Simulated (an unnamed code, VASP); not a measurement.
# FeNi (Tetrataenite) in two plane-wave programs

Aim: how closely do two programs agree when they are given the same cell, functional and k mesh? The cell is taken from a series of VASP runs on this material, whose earlier steps may have relaxed, scaled or displaced it; both programs get it as it stands.

Method: plane waves, with VASP 6.6.1 beside it; relaxation of cell and atoms at PBEsol and relaxation of cell and atoms at PBE, in the unnamed code.

### Step 1. Starting point

It takes space group P4/mmm (No. 123, tetragonal). Conventional cell: a = 2.468 Å, b = 2.468 Å, c = 3.532 Å, α = 90.00°, β = 90.00°, γ = 90.00°. Ni has 4 Ni at 2.47 Å and 8 Fe at 2.48 Å nearest. Nearest to Fe lie 4 Fe at 2.47 Å and 8 Ni at 2.48 Å. Farther neighbours are not listed.

### Step 2. VASP: relaxation of cell and atoms, PBEsol

The relaxed volume is the usual yardstick between codes: its relative difference is about their pressure difference at one cell divided by the bulk modulus.

Lines of VASP's logs that name or quote its potential files are left out.

Input file INCAR:

```
SYSTEM = FeNi
PREC = Accurate
ENCUT = 450
EDIFF = 1E-06
NELM = 100
ISMEAR = 1
SIGMA = 0.15
LREAL = .FALSE.
ALGO = Normal
GGA = PS
NBANDS = 16
ISPIN = 2
MAGMOM = 1 3
LMAXMIX = 4
LORBIT = 11
LWAVE = .FALSE.
LCHARG = .FALSE.
KPAR = 4
IBRION = 2
NSW = 50
ISIF = 3
EDIFFG = -0.006
```

Input file POSCAR:

```
FeNi
1.0
    2.4680860064      0.0000000000      0.0000000000
    0.0000000000      2.4680860064      0.0000000000
    0.0000000000      0.0000000000      3.5321317086
Ni Fe
1 1
Direct
    0.5000000000      0.5000000000      0.5000000000
    0.0000000000      0.0000000000      0.0000000000
```

Input file KPOINTS:

```
Automatic mesh
0
Gamma
18 18 12
0 0 0
```

PAW data sets: Ni and Fe (PBE family, release 64).

The run is started by

```bash
$ mpirun -np 4 vasp_std
```

Numbers of over 12 decimals in the logs are rounded to 6 here.

The program printed:

```text
[banner, memory and clock lines left out]
running    4 mpi-ranks, on    1 nodes
 distrk:  each k-point on    1 cores,    4 groups
 distr:  one band on    1 cores,    1 groups

 POSCAR found type information on POSCAR NiFe
 POSCAR found :  2 types and       2 ions
|                                                                             |
|               ----> ADVICE to this user running VASP <----                  |
|                                                                             |
|     You enforced a specific xc type in the INCAR file but a different       |
|     [... a line on the potential file left out ...]
|     I HOPE YOU KNOW WHAT YOU ARE DOING!                                     |
|                                                                             |

 LDA part: xc-table for (Slater+PW92), standard interpolation
 POSCAR, INCAR and KPOINTS ok, starting setup
 FFT: planning ... GRIDC
 FFT: planning ... GRID_SOFT
 FFT: planning ... GRID
 WAVECAR not read
 entering main loop
       N       E                     dE             d eps       ncg     rms          rms(c)
DAV:   1     0.691915469724E+02    0.69192E+02   -0.80639E+03 26488   0.142E+03
DAV:   2    -0.155729568228E+02   -0.84765E+02   -0.77765E+02 24768   0.230E+02
DAV:   3    -0.175138518620E+02   -0.19409E+01   -0.19026E+01 30360   0.482E+01
DAV:   4    -0.175330857434E+02   -0.19234E-01   -0.19230E-01 32352   0.387E+00
DAV:   5    -0.175334096616E+02   -0.32392E-03   -0.32392E-03 30992   0.452E-01    0.167E+01
DAV:   6    -0.156828421555E+02    0.18506E+01   -0.12955E+01 26144   0.768E+01    0.989E+00
DAV:   7    -0.165950377573E+02   -0.91220E+00   -0.62203E+00 32120   0.732E+01    0.197E+01
DAV:   8    -0.151766584266E+02    0.14184E+01   -0.29513E+00 32904   0.516E+01    0.388E+00
DAV:   9    -0.151717040241E+02    0.49544E-02   -0.11711E-01 30152   0.518E+00    0.185E+00
DAV:  10    -0.151597321713E+02    0.11972E-01   -0.10422E-02 39840   0.218E+00    0.649E-01
DAV:  11    -0.151584196581E+02    0.13125E-02   -0.10647E-03 37064   0.614E-01    0.198E-01
DAV:  12    -0.151584672026E+02   -0.47544E-04   -0.25967E-04 36184   0.280E-01    0.741E-02
DAV:  13    -0.151584740383E+02   -0.68357E-05   -0.20748E-05 30760   0.953E-02    0.313E-02
DAV:  14    -0.151584769173E+02   -0.28790E-05   -0.29055E-06 24712   0.308E-02    0.130E-02
DAV:  15    -0.151584766893E+02    0.22798E-06   -0.57251E-07 13672   0.134E-02
   1 F= -.15158477E+02 E0= -.15158616E+02  d E =-.151585E+02  mag=     3.1654
 curvature:   0.00 expect dE= 0.000E+00 dE for cont linesearch  0.000E+00
 trial: gam= 0.00000 g(F)=  0.000E+00 g(S)=  0.344E-05 ort = 0.000E+00 (trialstep = 0.100E+01)
 search vector abs. value=  0.344E-05
 reached required accuracy - stopping structural energy minimisation
```

OUTCAR, selected parts (step 2):

```text
ion  position               nearest neighbor table
   1  0.500  0.500  0.500-   2 2.48   2 2.48   2 2.48   2 2.48   2 2.48   2 2.48   2 2.48   2 2.48

  LATTYP: Found a simple tetragonal cell.
 ALAT       =     2.4680860064
 C/A-ratio  =     1.4311218083

 Subroutine GETGRP returns: Found 16 space group operations
 (whereof 16 operations were pure point group operations)

The static configuration has the point symmetry D_4h.

 Found    385 irreducible k-points:

   k-points           NKPTS =    385   k-points in BZ     NKDIM =    385   number of bands    NBANDS=     16

   dimension x,y,z NGX =    18 NGY =   18 NGZ =   24
   dimension x,y,z NGXF=    36 NGYF=   36 NGZF=   48

   ENCUT  =  450.0 eV  33.07 Ry    5.75 a.u.   4.27  4.27  6.11*2*pi/ulx,y,z

   NELECT =      18.0000    total number of electrons

 k-points in reciprocal lattice and weights: Automatic mesh
   0.00000000  0.00000000  0.00000000       0.000
   0.05555556  0.00000000  0.00000000       0.001
   0.11111111  0.00000000  0.00000000       0.001
   0.16666667  0.00000000  0.00000000       0.001
   0.22222222  0.00000000  0.00000000       0.001
   0.27777778  0.00000000  0.00000000       0.001
   0.33333333  0.00000000  0.00000000       0.001
   0.38888889  0.00000000  0.00000000       0.001
   0.44444444  0.00000000  0.00000000       0.001
[...]
0.50000000  0.44444444  0.50000000       0.001
   0.50000000  0.50000000  0.50000000       0.000

 average (electrostatic) potential at core
       1 -83.2650       2 -41.1230

 E-fermi :   7.9200

 spin component 1
 k-point     1 :       0.0000    0.0000    0.0000
  band No.  band energies     occupation
    ...
      7       6.3747      1.00000
      8       6.5831      1.00000
      9       7.3680      1.00000
     10       7.5904      1.00402
     11       7.5904      1.00402
     12      10.1880     -0.00000
     13      17.4629      0.00000
     14      23.0637      0.00000
     15      23.0637      0.00000
     16      28.1337      0.00000

 k-point     2 :       0.0556    0.0000    0.0000
  band No.  band energies     occupation
    ...
      7       6.3775      1.00000
      8       6.5621      1.00000
      9       7.3269      1.00000
     10       7.3679      1.00000
     11       7.5759      1.00276
     12      10.4906     -0.00000
     13      17.4763      0.00000
     14      22.2633      0.00000
     15      23.1935      0.00000
     16      28.5900      0.00000

 k-point     3 :       0.1111    0.0000    0.0000
  band No.  band energies     occupation
    ...
      7       6.3927      1.00000
      8       6.5020      1.00000
      9       6.8870      1.00000
     10       7.2106      1.00000
     11       7.5323      1.00079
     12      11.2121      0.00000
     13      17.5082      0.00000
     14      20.5935      0.00000
     15      23.5760      0.00000
     16      29.2006      0.00000

 k-point     4 :       0.1667    0.0000    0.0000
  band No.  band energies     occupation
    ...
      7       6.3592      1.00000
      8       6.4118      1.00000
      9       6.4440      1.00000
     10       7.0371      1.00000
     11       7.4604      1.00006
     12      12.1424      0.00000
     13      17.4540      0.00000
     14      18.8458      0.00000
     15      24.1930      0.00000
     16      29.0835      0.00000

 k-point     5 :       0.2222    0.0000    0.0000
  band No.  band energies     occupation
    ...
      7       5.8702      1.00000
      8       6.3044      1.00000
      9       6.5743      1.00000
     10       6.8311      1.00000
     11       7.3611      1.00000
     12      13.1979      0.00000
     13      16.4221      0.00000
     14      18.1543      0.00000
     15      25.0191      0.00000
     16      27.5658      0.00000

 k-point     6 :       0.2778    0.0000    0.0000
  band No.  band energies     occupation
    ...
      7       5.7790      1.00000
      8       6.1944      1.00000
      9       6.6182      1.00000
     10       6.8191      1.00000
     11       7.2363      1.00000
     12      14.3472      0.00000
     13      14.7070      0.00000
     14      18.3343      0.00000
     15      25.9493      0.00000
     16      26.0275      0.00000

  Total        0.0007383      0.0007383      0.0118943      0.0000000      0.0000000      0.0000000
  in kB        0.0549773      0.0549773      0.8857137      0.0000000      0.0000000      0.0000000
  external PRESSURE =       0.3318894 kB  Pullay stress =       0.0000000 kB

  energy-cutoff  :      450.00
  volume of cell :       21.52
      direct lattice vectors                 reciprocal lattice vectors
     2.468086006  0.000000000  0.000000000     0.405172266  0.000000000  0.000000000
     0.000000000  2.468086006  0.000000000     0.000000000  0.405172266  0.000000000
     0.000000000  0.000000000  3.532131709     0.000000000  0.000000000  0.283115150

 POSITION                                       TOTAL-FORCE (eV/Angst)
 -----------------------------------------------------------------------------------
      1.23404      1.23404      1.76607         0.000000      0.000000      0.000000
      0.00000      0.00000      0.00000         0.000000      0.000000      0.000000
 -----------------------------------------------------------------------------------
    total drift:                                0.000000     -0.000000     -0.000000

  FREE ENERGIE OF THE ION-ELECTRON SYSTEM (eV)
  ---------------------------------------------------
  free  energy   TOTEN  =       -15.1584766893 eV

  energy  without entropy=      -15.1588943119  energy(sigma->0) =      -15.15861590

 reached required accuracy - stopping structural energy minimisation

 total charge
# of ion       s       p       d       tot
------------------------------------------
    1        0.538   0.578   8.330   9.446
    2        0.495   0.544   6.231   7.270
--------------------------------------------------
tot          1.033   1.122  14.561  16.717

 magnetization (x)
# of ion       s       p       d       tot
------------------------------------------
    1       -0.027  -0.061   0.703   0.615
    2       -0.001  -0.020   2.558   2.537
--------------------------------------------------
tot         -0.028  -0.081   3.261   3.152

[... 6 further parts left out ...]
```

LASPH is off, so gradient terms of the non-spherical density inside the spheres are left out; for open d or f shells this can shift gaps and moments. The run keeps the 16 symmetry operations of its start, so it cannot find a distortion of lower symmetry.

[end of part 1 of 2]

[Lines on the potential files, build, host, timing and source positions are cut from VASP's logs without a mark.]

[Logs are printed without paths, hosts, clocks, repeated set-up lines and the standing remarks that a program may print on its own settings, such as how far it seeks lower states.]

[Hosts, paths, dates, database ids (printed as entryN), source tags and the programs' standing remarks are cut or masked in the printed files.]
